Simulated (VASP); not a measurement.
# LiMg (Pm-3m) in VASP: a series of runs

The runs below take LiMg through single point, with r2SCAN.

All numbers are computed with VASP 6.6.1; they aren't measurements. Logs are shortened: lines on timing, memory, paths and dates and some standing lists are left out, and cuts for length are marked.

**1. The cell of the first run**

It takes space group Pm-3m (No. 221, cubic). Conventional cell: a = 3.415 Å, b = 3.415 Å, c = 3.415 Å, α = 90.00°, β = 90.00°, γ = 90.00°. Li (site symmetry m-3m) has 8 Mg at 2.96 Å and 6 Li at 3.42 Å within 3.9 Å. Within 3.9 Å of Mg (site symmetry m-3m) lie 8 Li at 2.96 Å and 6 Mg at 3.42 Å.

**2. Single point, r2SCAN**

Input file POSCAR:

```
LiMg
1.0
    3.4153260000      0.0000000000      0.0000000000
    0.0000000000      3.4153260000      0.0000000000
    0.0000000000      0.0000000000      3.4153260000
Li Mg
1 1
Direct
    0.0000000000      0.0000000000      0.0000000000
    0.5000000000      0.5000000000      0.5000000000
```

Input file INCAR.step1:

```
ALGO = Normal
EDIFF = 1E-4
ENCUT = 520
GGA = PE
ISMEAR = -1
LASPH = True
LCHARG = False
LREAL = False
LWAVE = True
NBANDS = 10
NELM = 100
PREC = Accurate
SIGMA = 0.1
```

Input file INCAR.step2:

```
ALGO = Normal
EDIFF = 1E-6
ENCUT = 520
ISIF = 2
ISMEAR = -1
ISTART = 1
LASPH = True
LCHARG = False
LMIXTAU = True
LREAL = False
LWAVE = False
METAGGA = R2SCAN
NBANDS = 10
NELM = 100
PREC = Accurate
SIGMA = 0.1
```

Input file KPOINTS:

```
k-points
0
Gamma
  7 7 7
```

Potentials or basis: VASP PAW PBE potentials, release 64 (Li_sv, Mg).

Run with:

```sh
> cat potpaw_PBE.64/Li_sv/POTCAR potpaw_PBE.64/Mg/POTCAR > POTCAR
> cp INCAR.step1 INCAR
> mpirun -np 1 vasp_std > vasp.out
> cp INCAR.step2 INCAR
> mpirun -np 1 vasp_std > vasp.out
```

OUTCAR:

```text
EDIFF = 1E-6
   ENCUT = 520
   ISIF = 2
   ISMEAR = -1
   ISTART = 1
   LASPH = True
   LREAL = False
   METAGGA = R2SCAN
   NELM = 100
   PREC = Accurate

 ion  position               nearest neighbor table
   1  0.000  0.000  0.000-   2 2.96   2 2.96   2 2.96   2 2.96   2 2.96   2 2.96   2 2.96   2 2.96

   2  0.500  0.500  0.500-   1 2.96   1 2.96   1 2.96   1 2.96   1 2.96   1 2.96   1 2.96   1 2.96

  LATTYP: Found a simple cubic cell.
 ALAT       =     3.4153260000

  Lattice vectors:

 A1 = (   3.4153260000,   0.0000000000,   0.0000000000)
 A2 = (   0.0000000000,   3.4153260000,   0.0000000000)
 A3 = (   0.0000000000,   0.0000000000,   3.4153260000)

Analysis of symmetry for initial positions (statically):
=====================================================================
 Subroutine PRICEL returns:
 Original cell was already a primitive cell.

 Routine SETGRP: Setting up the symmetry group for a
 simple cubic supercell.

 Subroutine GETGRP returns: Found 48 space group operations
 (whereof 48 operations were pure point group operations)
 out of a pool of 48 trial point group operations.

The static configuration has the point symmetry O_h .

Analysis of symmetry for dynamics (positions and initial velocities):
=====================================================================
 Subroutine PRICEL returns:
 Original cell was already a primitive cell.

 Routine SETGRP: Setting up the symmetry group for a
 simple cubic supercell.

 Subroutine GETGRP returns: Found 48 space group operations
 (whereof 48 operations were pure point group operations)
 out of a pool of 48 trial point group operations.

The dynamic configuration has the point symmetry O_h .

 Subroutine INISYM returns: Found 48 space group operations
 (whereof 48 operations are pure point group operations),
 and found     1 'primitive' translations

----------------------------------------------------------------------------------------

                                     Primitive cell

  volume of cell :      39.8379

  direct lattice vectors                    reciprocal lattice vectors
     3.415326000  0.000000000  0.000000000     0.292797818  0.000000000  0.000000000
     0.000000000  3.415326000  0.000000000     0.000000000  0.292797818  0.000000000
     0.000000000  0.000000000  3.415326000     0.000000000  0.000000000  0.292797818

  length of vectors
     3.415326000  3.415326000  3.415326000     0.292797818  0.292797818  0.292797818

  position of ions in fractional coordinates (direct lattice)
     0.000000000  0.000000000  0.000000000
     0.500000000  0.500000000  0.500000000

  ion indices of the primitive-cell ions
   primitive index   ion index
                 1           1
                 2           2

----------------------------------------------------------------------------------------

 KPOINTS: k-points

Automatic generation of k-mesh.
 Grid dimensions read from file:
 generate k-points for:    7    7    7

 Generating k-lattice:

  Cartesian coordinates                     Fractional coordinates (reciprocal lattice)
     0.041828260  0.000000000  0.000000000     0.142857143  0.000000000  0.000000000
     0.000000000  0.041828260  0.000000000     0.000000000  0.142857143  0.000000000
     0.000000000  0.000000000  0.041828260     0.000000000  0.000000000  0.142857143

  Length of vectors
     0.041828260  0.041828260  0.041828260

  Shift w.r.t. Gamma in fractional coordinates (k-lattice)
     0.000000000  0.000000000  0.000000000

 Subroutine IBZKPT returns following result:
 ===========================================

 Found     20 irreducible k-points:

 Following reciprocal coordinates:
            Coordinates               Weight
  0.000000  0.000000  0.000000      1.000000
  0.142857  0.000000  0.000000      6.000000
  0.285714  0.000000  0.000000      6.000000
  0.428571  0.000000  0.000000      6.000000
  0.142857  0.142857  0.000000     12.000000
  0.285714  0.142857  0.000000     24.000000
[... 12 lines left out ...]
  0.428571  0.428571  0.285714     24.000000
  0.428571  0.428571  0.428571      8.000000
   k-points           NKPTS =     20   k-points in BZ     NKDIM =     20   number of bands    NBANDS=     10
   number of dos      NEDOS =    301   number of ions     NIONS =      2
   total plane-waves  NPLWV =  21952
   dimension x,y,z NGX =    28 NGY =   28 NGZ =   28
   dimension x,y,z NGXF=    56 NGYF=   56 NGZF=   56
   ions per type =               1   1
   NGX,Y,Z   is equivalent  to a cutoff of  13.63, 13.63, 13.63 a.u.
   NGXF,Y,Z  is equivalent  to a cutoff of  27.26, 27.26, 27.26 a.u.
 SYSTEM =  unknown system
   PREC   = accura    normal or accurate (medium, high low for compatibility)
   ISTART =      1    job   : 0-new  1-cont  2-samecut
   ICHARG =      0    charge: 1-file 2-atom 10-const
   ISPIN  =      1    spin polarized calculation?
   LNONCOLLINEAR =      F non collinear calculations
   LSORBIT =      F    spin-orbit coupling
   LASPH  =      T    aspherical Exc in radial PAW
   ENCUT  =  520.0 eV  38.22 Ry    6.18 a.u.   6.35  6.35  6.35*2*pi/ulx,y,z
   NELM   =    100;   NELMIN=  2; NELMDL=  0     # of ELM steps
   EDIFF  = 0.1E-05   stopping-criterion for ELM
   LREAL  =      F    real-space projection
   EDIFFG = 0.1E-04   stopping-criterion for IOM
   NSW    =      0    number of steps for IOM
   IBRION =     -1    ionic relax: 0-MD 1-quasi-New 2-CG
   NFREE  =      0    steps in history (QN), initial steepest desc. (CG)
   ISIF   =      2    stress and relaxation
   ISYM   =      2    0-nonsym 1-usesym 2-fastsym
   POTIM  = 0.5000    time-step for ionic-motion
   TEBEG  =    0.0;   TEEND  =   0.0 temperature during run
   PSTRESS=    0.0 pullay stress
   NELECT =       5.0000    total number of electrons
   NUPDOWN=      -1.0000    fix difference up-down
   EMIN   =  10.00;   EMAX   =-10.00  energy-range for DOS
   EFERMI =   0.00;   METHOD = LEGACY
   ISMEAR =    -1;   SIGMA  =   0.10  broadening in eV -4-tet -1-fermi 0-gaus
   EFERMI_NEDOS =   21; number of points for ismear=-14 and -15
   IALGO  =     38    algorithm
   IMIX   =      4    mixing-type and parameters
     AMIX     =   0.40;   BMIX     =  1.00
     AMIX_MAG =   1.60;   BMIX_MAG =  1.00
  volume/ion in A,a.u.               =      19.92       134.42
  Fermi-wavevector in a.u.,A,eV,Ry     =   0.819658  1.548929  9.140927  0.671839
  Thomas-Fermi vector in A             =   1.930502
   LORBIT       =      0    0 simple, 1 ext, 2 COOP (PROOUT), +10 PAW based schemes
   METAGGA = R2SCAN    functional components
   LHFCALC =     F    Hartree Fock is set to
   AEXX    =    0.0000 exact exchange contribution
   IVDW    =     0    specifies the selected vdW correction
   LEPSILON=     F    determine dielectric tensor
   LRPA    =     F    only Hartree local field effects (RPA)
 non-spin polarized calculation
  energy-cutoff  :      520.00
  volume of cell :       39.84
 maximum number of plane-waves:      1084
 NGX is ok and might be reduce to    28
   NGX = 13   NGY = 13   NGZ = 13

 number of electron       4.9999996 magnetization

 Free energy of the ion-electron system (eV)
  ---------------------------------------------------
  ext. energy  EPLUGINS =         0.00000000
  ---------------------------------------------------
  free energy    TOTEN  =        -6.68497669 eV

  energy without entropy =       -6.67130099  energy(sigma->0) =       -6.67813884

 E-fermi :   1.8932     XC(G=0):  -8.5957

 val. band max:        1.7878967874   @ k =   0.4286   0.2857   0.2857
 cond. band min:       2.1838688431   @ k =   0.2857   0.0000   0.0000
 fundamental gap:      0.3959720557
 Fermi energy:         1.8932233996

 k-point     1 :       0.0000    0.0000    0.0000
  band No.  band energies     occupation
      1     -45.7507      2.00000
      2      -4.1275      2.00000
      3       7.4001      0.00000
      4       7.4001      0.00000
      5       7.4001      0.00000
      6       8.0658      0.00000
      7       8.0658      0.00000
      8      14.7993      0.00000
      9      19.4568      0.00000
     10      19.4595      0.00000

 k-point     2 :       0.1429    0.0000    0.0000
  band No.  band energies     occupation
      1     -45.7504      2.00000
      2      -3.8808      2.00000
      3       4.7626      0.00000
      4       7.6525      0.00000
      5       7.6525      0.00000
      6       8.3371      0.00000
      7      10.7684      0.00000
      8      15.1388      0.00000
      9      16.6364      0.00000
     10      16.6364      0.00000

 k-point     3 :       0.2857    0.0000    0.0000
  band No.  band energies     occupation
      1     -45.7496      2.00000
      2      -3.1523      2.00000
      3       2.1839      0.10367
      4       8.4039      0.00000
      5       8.4039      0.00000
      6       9.1362      0.00000
      7      12.9160      0.00000
      8      13.9128      0.00000
      9      13.9128      0.00000
     10      15.3535      0.00000

 k-point     4 :       0.4286    0.0000    0.0000
  band No.  band energies     occupation
      1     -45.7489      2.00000
      2      -2.0391      2.00000
      3       0.1338      2.00000
      4       9.5857      0.00000
      5       9.5857      0.00000
      6      10.3248      0.00000
      7      11.7194      0.00000
      8      11.7194      0.00000
      9      13.0435      0.00000
     10      13.7307      0.00000
[... 170 lines left out ...]
 k-point    18 :       0.4286    0.2857    0.2857
  band No.  band energies     occupation
      1     -45.7464      2.00000
      2       0.0182      2.00000
      3       1.7879      1.48280
      4       4.7843      0.00000
      5       6.6672      0.00000
      6       6.7650      0.00000
      7       8.4426      0.00000
      8      11.6969      0.00000
      9      13.0981      0.00000
     10      19.6737      0.00000

 k-point    19 :       0.4286    0.4286    0.2857
  band No.  band energies     occupation
      1     -45.7457      2.00000
      2       1.2175      1.99768
      3       2.3875      0.01417
      4       3.8158      0.00000
      5       5.0288      0.00000
      6       7.2822      0.00000
      7       8.0122      0.00000
      8      10.2315      0.00000
      9      11.6885      0.00000
     10      21.3375      0.00000

 k-point    20 :       0.4286    0.4286    0.4286
  band No.  band energies     occupation
      1     -45.7451      2.00000
      2       2.4263      0.00963
      3       3.7157      0.00000
      4       3.7157      0.00000
      5       5.6121      0.00000
      6       5.6121      0.00000
      7       5.6873      0.00000
      8       8.3691      0.00000
      9      10.8956      0.00000
     10      24.7822      0.00000

------------------------ aborting loop because EDIFF is reached ----------------------------------------

  FORCE on cell =-STRESS in cart. coord.  units (eV):
  Direction    XX          YY          ZZ          XY          YZ          ZX
  --------------------------------------------------------------------------------------
  -------------------------------------------------------------------------------------
  Total       -0.0143557     -0.0143557     -0.0143557      0.0000000     -0.0000000      0.0000000
  in kB       -0.5773473     -0.5773473     -0.5773473      0.0000000     -0.0000000      0.0000000
  external PRESSURE =      -0.5773473 kB  Pullay stress =       0.0000000 kB

 VOLUME and BASIS-vectors are now :
 -----------------------------------------------------------------------------
  energy-cutoff  :      520.00
  volume of cell :       39.84
      direct lattice vectors                 reciprocal lattice vectors
     3.415326000  0.000000000  0.000000000     0.292797818  0.000000000  0.000000000
     0.000000000  3.415326000  0.000000000     0.000000000  0.292797818  0.000000000
     0.000000000  0.000000000  3.415326000     0.000000000  0.000000000  0.292797818

 POSITION                                       TOTAL-FORCE (eV/Angst)
 -----------------------------------------------------------------------------------
      0.00000      0.00000      0.00000         0.000000      0.000000      0.000000
      1.70766      1.70766      1.70766         0.000000      0.000000      0.000000
 -----------------------------------------------------------------------------------
    total drift:                               -0.000000     -0.000000     -0.000000

  FREE ENERGIE OF THE ION-ELECTRON SYSTEM (eV)
  ---------------------------------------------------
  free  energy   TOTEN  =        -6.6849766900 eV

  energy  without entropy=       -6.6713009892  energy(sigma->0) =       -6.67813884
```

Wall time 58 s (1 thread of Intel Xeon 8259CL, shared host); peak memory 0.17 GiB.

Results:

```yaml
Free_energy: -6.6850 eV
Band_gap_on_the_k_mesh: zero (an odd number of electrons rules out a gap without spin polarisation)
```

Caveat: the cutoff is under 1.25 times the usual one of these potentials, so pressure, stress and relaxed cells hold a basis-set (Pulay) error; the PAW data sets were made with another functional, which shifts forces and pressure a little.

(Part 1 of 2 ends here.)
